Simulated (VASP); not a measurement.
# ZrTi (P4/mmm) in VASP: further runs, part 2 of 2

VASP 6.6.1.

## (3) Single point, r2SCAN+D4

This run uses another cell than the first one, of 19.92 Å³/atom.

Input file POSCAR:

```
ZrTi
1.0
    3.0910489009      0.0000000000      0.0000000000
    0.0000000000      3.0910489009      0.0000000000
    0.0000000000      0.0000000000      4.1695912316
Zr Ti
1 1
Direct
    0.5000000000      0.5000000000      0.5000000000
    0.0000000000      0.0000000000      0.0000000000
```

Input file INCAR.step1:

```
SYSTEM = ZrTi
PREC = Accurate ; ENCUT = 520
ISMEAR = 1 ; SIGMA = 0.3
LREAL = .FALSE. ; LASPH = .TRUE.
NELM = 60 ; NBANDS = 19
GGA = PE ; ALGO = Normal
EDIFF = 1E-4 ; LWAVE = .TRUE.
LCHARG = .FALSE.
```

Input file INCAR.step2:

```
SYSTEM = ZrTi
PREC = Accurate ; ENCUT = 520
EDIFF = 1E-6 ; ISMEAR = 1
SIGMA = 0.3 ; LREAL = .FALSE.
LASPH = .TRUE. ; NELM = 60
ALGO = Normal ; ISIF = 2
LWAVE = .FALSE. ; LCHARG = .FALSE.
METAGGA = R2SCAN ; LMIXTAU = .TRUE.
IVDW = 13 ; VDW_S6 = 1.0
VDW_S8 = 0.6018749 ; VDW_A1 = 0.51559235
VDW_A2 = 5.77342911 ; NBANDS = 19
ISTART = 1
```

Input file KPOINTS:

```
regular mesh
0
G
  9 9 7
  0 0 0
```

Potentials or basis: VASP PAW PBE potentials, release 64 (Zr_sv, Ti_sv).

Launch:

```bash
$ cat potpaw_PBE.64/Zr_sv/POTCAR potpaw_PBE.64/Ti_sv/POTCAR > POTCAR
$ cp INCAR.step1 INCAR
$ mpirun -np 1 vasp_std > vasp.out
$ cp INCAR.step2 INCAR
$ mpirun -np 1 vasp_std > vasp.out
```

OUTCAR:

```text
SYSTEM = ZrTi
   PREC = Accurate
   ENCUT = 520
   EDIFF = 1E-6
   ISMEAR = 1
   LREAL = .FALSE.
   LASPH = .TRUE.
   NELM = 60
   ISIF = 2
   METAGGA = R2SCAN
   IVDW = 13
   ISTART = 1

 ion  position               nearest neighbor table
   1  0.500  0.500  0.500-   2 3.02   2 3.02   2 3.02   2 3.02   2 3.02   2 3.02   2 3.02   2 3.02

   2  0.000  0.000  0.000-   1 3.02   1 3.02   1 3.02   1 3.02   1 3.02   1 3.02   1 3.02   1 3.02

  LATTYP: Found a simple tetragonal cell.
 ALAT       =     3.0910489009
 C/A-ratio  =     1.3489243830

  Lattice vectors:

 A1 = (   3.0910489009,   0.0000000000,   0.0000000000)
 A2 = (   0.0000000000,   3.0910489009,   0.0000000000)
 A3 = (   0.0000000000,   0.0000000000,   4.1695912316)

Analysis of symmetry for initial positions (statically):
=====================================================================
 Subroutine PRICEL returns:
 Original cell was already a primitive cell.

 Routine SETGRP: Setting up the symmetry group for a
 simple tetragonal supercell.

 Subroutine GETGRP returns: Found 16 space group operations
 (whereof 16 operations were pure point group operations)
 out of a pool of 16 trial point group operations.

The static configuration has the point symmetry D_4h.

Analysis of symmetry for dynamics (positions and initial velocities):
=====================================================================
 Subroutine PRICEL returns:
 Original cell was already a primitive cell.

 Routine SETGRP: Setting up the symmetry group for a
 simple tetragonal supercell.

 Subroutine GETGRP returns: Found 16 space group operations
 (whereof 16 operations were pure point group operations)
 out of a pool of 16 trial point group operations.

The dynamic configuration has the point symmetry D_4h.

 Subroutine INISYM returns: Found 16 space group operations
 (whereof 16 operations are pure point group operations),
 and found     1 'primitive' translations

----------------------------------------------------------------------------------------

                                     Primitive cell

  volume of cell :      39.8387

  direct lattice vectors                    reciprocal lattice vectors
     3.091048901  0.000000000  0.000000000     0.323514778  0.000000000  0.000000000
     0.000000000  3.091048901  0.000000000     0.000000000  0.323514778  0.000000000
     0.000000000  0.000000000  4.169591232     0.000000000  0.000000000  0.239831663

  length of vectors
     3.091048901  3.091048901  4.169591232     0.323514778  0.323514778  0.239831663

  position of ions in fractional coordinates (direct lattice)
     0.500000000  0.500000000  0.500000000
     0.000000000  0.000000000  0.000000000

  ion indices of the primitive-cell ions
   primitive index   ion index
                 1           1
                 2           2

----------------------------------------------------------------------------------------

 KPOINTS: regular mesh

Automatic generation of k-mesh.
 Grid dimensions read from file:
 generate k-points for:    9    9    7

 Generating k-lattice:

  Cartesian coordinates                     Fractional coordinates (reciprocal lattice)
     0.035946086  0.000000000  0.000000000     0.111111111  0.000000000  0.000000000
     0.000000000  0.035946086  0.000000000     0.000000000  0.111111111  0.000000000
     0.000000000  0.000000000  0.034261666     0.000000000  0.000000000  0.142857143

  Length of vectors
     0.035946086  0.035946086  0.034261666

  Shift w.r.t. Gamma in fractional coordinates (k-lattice)
     0.000000000  0.000000000  0.000000000

 Subroutine IBZKPT returns following result:
 ===========================================

 Found     60 irreducible k-points:

 Following reciprocal coordinates:
            Coordinates               Weight
  0.000000  0.000000  0.000000      1.000000
  0.111111  0.000000  0.000000      4.000000
  0.222222  0.000000  0.000000      4.000000
  0.333333  0.000000  0.000000      4.000000
  0.444444  0.000000  0.000000      4.000000
  0.111111  0.111111  0.000000      4.000000
[... 16 lines left out ...]
  0.333333  0.111111  0.142857     16.000000
  0.444444  0.111111  0.142857     16.000000
 [... further k-points ...]
   k-points           NKPTS =     60   k-points in BZ     NKDIM =     60   number of bands    NBANDS=     19
   number of dos      NEDOS =    301   number of ions     NIONS =      2
   total plane-waves  NPLWV =  18432
   dimension x,y,z NGX =    24 NGY =   24 NGZ =   32
   dimension x,y,z NGXF=    48 NGYF=   48 NGZF=   64
   ions per type =               1   1
   NGX,Y,Z   is equivalent  to a cutoff of  12.91, 12.91, 12.76 a.u.
   NGXF,Y,Z  is equivalent  to a cutoff of  25.82, 25.82, 25.52 a.u.
 SYSTEM =  ZrTi
   PREC   = accura    normal or accurate (medium, high low for compatibility)
   ISTART =      1    job   : 0-new  1-cont  2-samecut
   ICHARG =      0    charge: 1-file 2-atom 10-const
   ISPIN  =      1    spin polarized calculation?
   LNONCOLLINEAR =      F non collinear calculations
   LSORBIT =      F    spin-orbit coupling
   LASPH  =      T    aspherical Exc in radial PAW
   ENCUT  =  520.0 eV  38.22 Ry    6.18 a.u.   5.75  5.75  7.75*2*pi/ulx,y,z
   NELM   =     60;   NELMIN=  2; NELMDL=  0     # of ELM steps
   EDIFF  = 0.1E-05   stopping-criterion for ELM
   LREAL  =      F    real-space projection
   EDIFFG = 0.1E-04   stopping-criterion for IOM
   NSW    =      0    number of steps for IOM
   IBRION =     -1    ionic relax: 0-MD 1-quasi-New 2-CG
   NFREE  =      0    steps in history (QN), initial steepest desc. (CG)
   ISIF   =      2    stress and relaxation
   ISYM   =      2    0-nonsym 1-usesym 2-fastsym
   POTIM  = 0.5000    time-step for ionic-motion
   TEBEG  =    0.0;   TEEND  =   0.0 temperature during run
   PSTRESS=    0.0 pullay stress
   NELECT =      24.0000    total number of electrons
   NUPDOWN=      -1.0000    fix difference up-down
   EMIN   =  10.00;   EMAX   =-10.00  energy-range for DOS
   EFERMI =   0.00;   METHOD = LEGACY
   ISMEAR =     1;   SIGMA  =   0.30  broadening in eV -4-tet -1-fermi 0-gaus
   EFERMI_NEDOS =   21; number of points for ismear=-14 and -15
   IALGO  =     38    algorithm
   IMIX   =      4    mixing-type and parameters
     AMIX     =   0.40;   BMIX     =  1.00
     AMIX_MAG =   1.60;   BMIX_MAG =  1.00
  volume/ion in A,a.u.               =      19.92       134.42
  Fermi-wavevector in a.u.,A,eV,Ry     =   1.382643  2.612817 26.010293  1.911703
  Thomas-Fermi vector in A             =   2.507315
   LORBIT       =      0    0 simple, 1 ext, 2 COOP (PROOUT), +10 PAW based schemes
   METAGGA = R2SCAN    functional components
   LHFCALC =     F    Hartree Fock is set to
   AEXX    =    0.0000 exact exchange contribution
   IVDW    =    13    specifies the selected vdW correction
   LEPSILON=     F    determine dielectric tensor
   LRPA    =     F    only Hartree local field effects (RPA)
 non-spin polarized calculation
 Methfessel and Paxton  Order N= 1 SIGMA  =   0.30
  energy-cutoff  :      520.00
  volume of cell :       39.84
 maximum number of plane-waves:      1084
 NGX is ok and might be reduce to    24
   NGX = 11   NGY = 11   NGZ = 15

 number of electron      24.0000001 magnetization

 Free energy of the ion-electron system (eV)
  ---------------------------------------------------
  ext. energy  EPLUGINS =         0.00000000
  ---------------------------------------------------
  free energy    TOTEN  =       -35.48760204 eV

  energy without entropy =      -35.48433759  energy(sigma->0) =      -35.48651389

 E-fermi :   8.8381     XC(G=0): -12.2600

 val. band max:        8.8304038077   @ k =   0.4444   0.2222   0.0000
 cond. band min:       8.8525738606   @ k =   0.3333   0.0000   0.2857
 fundamental gap:      0.0221700530
 Fermi energy:         8.8381243840

 k-point     1 :       0.0000    0.0000    0.0000
  band No.  band energies     occupation
      1     -50.3555      2.00000
      2     -41.1825      2.00000
      3     -25.6062      2.00000
      4     -25.4413      2.00000
      5     -25.4413      2.00000
      6     -18.5367      2.00000
[... 11 lines left out ...]
     18      14.0787     -0.00000
     19      14.0787     -0.00000
[... 485 lines left out ...]
 k-point    24 :       0.4444    0.1111    0.1429
  band No.  band energies     occupation
      1     -50.3321      2.00000
      2     -41.0980      2.00000
      3     -25.6443      2.00000
      4     -25.5705      2.00000
      5     -25.4461      2.00000
      6     -18.9251      2.00000
[... 11 lines left out ...]
     18      12.9344     -0.00000
     19      13.3606     -0.00000

 [... further k-points ...]

------------------------ aborting loop because EDIFF is reached ----------------------------------------

  DFT-D4 for vdW energy calculation

  Edisp (eV):   -0.13387

  FORCE on cell =-STRESS in cart. coord.  units (eV):
  Direction    XX          YY          ZZ          XY          YZ          ZX
  --------------------------------------------------------------------------------------
  -------------------------------------------------------------------------------------
  Total       0.42235     0.42235     0.44429     0.00000     0.00000     0.00000
  in kB      16.98540    16.98540    17.86778     0.00000     0.00000     0.00000
  external pressure =       17.28 kB  Pullay stress =        0.00 kB

 VOLUME and BASIS-vectors are now :
 -----------------------------------------------------------------------------
  energy-cutoff  :      520.00
  volume of cell :       39.84
      direct lattice vectors                 reciprocal lattice vectors
     3.091048901  0.000000000  0.000000000     0.323514778  0.000000000  0.000000000
     0.000000000  3.091048901  0.000000000     0.000000000  0.323514778  0.000000000
     0.000000000  0.000000000  4.169591232     0.000000000  0.000000000  0.239831663

 POSITION                                       TOTAL-FORCE (eV/Angst)
 -----------------------------------------------------------------------------------
      1.54552      1.54552      2.08480         0.000000      0.000000      0.000000
      0.00000      0.00000      0.00000         0.000000      0.000000      0.000000
 -----------------------------------------------------------------------------------
    total drift:                                0.000000      0.000000     -0.000000

  FREE ENERGIE OF THE ION-ELECTRON SYSTEM (eV)
  ---------------------------------------------------
  free  energy   TOTEN  =       -35.6214672542 eV

  energy  without entropy=      -35.6182028024  energy(sigma->0) =      -35.62037910
```

It took 1.9 min on 1 thread of Intel Xeon Platinum 8259CL at 2.50GHz (Skylake/Cascade Lake), shared host; peak memory 0.19 GiB.

Results:

```
Free energy                : -35.6215 eV
Pressure                   : 1.7 GPa
Band gap on the k mesh     : zero (bands 12 and 13 overlap by 1.35 eV)
Dispersion energy per atom : -0.067 eV
```

Stress tensor (GPa, compression positive):
```
1.70 0.00 0.00
0.00 1.70 0.00
0.00 0.00 1.79
```

Caveat: so wide a smearing shifts energies and pressures; the PAW data sets were made with another functional, which shifts forces and pressure a little.

## (4) Single point, r2SCAN+D4

This run uses another cell than the first one, of 20.53 Å³/atom.

Input file POSCAR:

```
ZrTi
1.0
    3.1222737304      0.0000000000      0.0000000000
    0.0000000000      3.1222737304      0.0000000000
    0.0000000000      0.0000000000      4.2117111656
Zr Ti
1 1
Direct
    0.5000000000      0.5000000000      0.5000000000
    0.0000000000      0.0000000000      0.0000000000
```

Input file INCAR.step1:

```
PREC = Accurate
ENCUT = 520
ISMEAR = 1
SIGMA = 0.3
LREAL = F
LASPH = T
NELM = 60
NBANDS = 19
GGA = PE
ALGO = Normal
EDIFF = 1E-4
LWAVE = T
LCHARG = F
```

Input file INCAR.step2:

```
PREC = Accurate
ENCUT = 520
EDIFF = 1E-6
ISMEAR = 1
SIGMA = 0.3
LREAL = F
LASPH = T
NELM = 60
ALGO = Normal
ISIF = 2
LWAVE = F
LCHARG = T
METAGGA = R2SCAN
LMIXTAU = T
IVDW = 13
VDW_S6 = 1.0
VDW_S8 = 0.6018749
VDW_A1 = 0.51559235
VDW_A2 = 5.77342911
LELF = T
LVHAR = T
NBANDS = 19
ISTART = 1
```

Input file KPOINTS:

```
regular mesh
0
Gamma
  9 9 7
```

Potentials or basis: VASP PAW PBE potentials, release 64 (Zr_sv, Ti_sv).

Launch:

```bash
$ cat potpaw_PBE.64/Zr_sv/POTCAR potpaw_PBE.64/Ti_sv/POTCAR > POTCAR
$ cp INCAR.step1 INCAR
$ mpirun -np 1 vasp_std > vasp.out
$ cp INCAR.step2 INCAR
$ mpirun -np 1 vasp_std > vasp.out
```

OUTCAR:

```text
PREC = Accurate
   ENCUT = 520
   EDIFF = 1E-6
   ISMEAR = 1
   LREAL = F
   LASPH = T
   NELM = 60
   ISIF = 2
   METAGGA = R2SCAN
   IVDW = 13
   ISTART = 1

 ion  position               nearest neighbor table
   1  0.500  0.500  0.500-   2 3.05   2 3.05   2 3.05   2 3.05   2 3.05   2 3.05   2 3.05   2 3.05

   2  0.000  0.000  0.000-   1 3.05   1 3.05   1 3.05   1 3.05   1 3.05   1 3.05   1 3.05   1 3.05

  LATTYP: Found a simple tetragonal cell.
 ALAT       =     3.1222737304
 C/A-ratio  =     1.3489243831
[... 720 lines left out ...]

  DFT-D4 for vdW energy calculation

  Edisp (eV):   -0.13013

  FORCE on cell =-STRESS in cart. coord.  units (eV):
  Direction    XX          YY          ZZ          XY          YZ          ZX
  --------------------------------------------------------------------------------------
  -------------------------------------------------------------------------------------
  Total      -0.34845    -0.34845    -0.28243     0.00000     0.00000     0.00000
  in kB     -13.59713   -13.59713   -11.02096     0.00000     0.00000     0.00000
  external pressure =      -12.74 kB  Pullay stress =        0.00 kB

 VOLUME and BASIS-vectors are now :
 -----------------------------------------------------------------------------
  energy-cutoff  :      520.00
  volume of cell :       41.06
      direct lattice vectors                 reciprocal lattice vectors
     3.122273730  0.000000000  0.000000000     0.320279414  0.000000000  0.000000000
     0.000000000  3.122273730  0.000000000     0.000000000  0.320279414  0.000000000
     0.000000000  0.000000000  4.211711166     0.000000000  0.000000000  0.237433186

 POSITION                                       TOTAL-FORCE (eV/Angst)
 -----------------------------------------------------------------------------------
      1.56114      1.56114      2.10586         0.000000      0.000000      0.000000
      0.00000      0.00000      0.00000         0.000000      0.000000      0.000000
 -----------------------------------------------------------------------------------
    total drift:                                0.000000      0.000000     -0.000000

  FREE ENERGIE OF THE ION-ELECTRON SYSTEM (eV)
  ---------------------------------------------------
  free  energy   TOTEN  =       -35.6233381600 eV

  energy  without entropy=      -35.6195817701  energy(sigma->0) =      -35.62208603
```

OUTCAR.step1:

```text
PREC = Accurate
   ENCUT = 520
   ISMEAR = 1
   LREAL = F
   LASPH = T
[... 751 lines left out ...]
 -----------------------------------------------------------------------------------
      1.56114      1.56114      2.10586         0.000000      0.000000      0.000000
      0.00000      0.00000      0.00000         0.000000      0.000000      0.000000
 -----------------------------------------------------------------------------------
    total drift:                                0.000000      0.000000     -0.000000

  FREE ENERGIE OF THE ION-ELECTRON SYSTEM (eV)
  ---------------------------------------------------
  free  energy   TOTEN  =       -16.1812014953 eV

  energy  without entropy=      -16.1762839092  energy(sigma->0) =      -16.17956230
```

It took 1.8 min on 1 thread of Intel Xeon Platinum 8259CL at 2.50GHz (Skylake/Cascade Lake), shared host; peak memory 0.19 GiB.

What came out:

* Free energy: -35.6233 eV
* Pressure: -1.3 GPa
* Band gap on the k mesh: zero (bands 12 and 13 overlap by 1.31 eV)
* Dispersion energy per atom: -0.065 eV

Stress tensor (GPa, compression positive):
```
-1.36  0.00  0.00
 0.00 -1.36  0.00
 0.00  0.00 -1.10
```

Levels at points of the mesh, in eV from the Fermi level:
```csv
k point,band 9,band 10,band 11,band 12,band 13,band 14,band 15,band 16
"(0.00, 0.00, 0.00)",-6.12,-2.84,-2.12,0.83,0.83,1.26,2.42,3.19
```

Caveat: so wide a smearing shifts energies and pressures; the PAW data sets were made with another functional, which shifts forces and pressure a little.

## (5) The runs side by side

| cell | gap on the mesh (eV) | pressure (GPa) |
| --- | --- | --- |
| a = 3.059, b = 3.059, c = 4.127 Å, 2 atoms | none | 5.1 |
| a = 3.091, b = 3.091, c = 4.170 Å, 2 atoms | none | 1.7 |
| a = 3.122, b = 3.122, c = 4.212 Å, 2 atoms | none | -1.3 |

Alike in all rows: task single point; level r2SCAN+D4; potentials or basis VASP PAW PBE potentials, release 64 (Zr_sv, Ti_sv); no spin polarisation; k mesh 9 × 9 × 7; cutoff (eV) 520; smearing methfessel-paxton 0.3 eV.

Caveats: so wide a smearing shifts energies and pressures; the PAW data sets were made with another functional, which shifts forces and pressure a little; the cell stands under pressure (at least some runs).

Absolute energies hang on the potentials; compare differences alone.
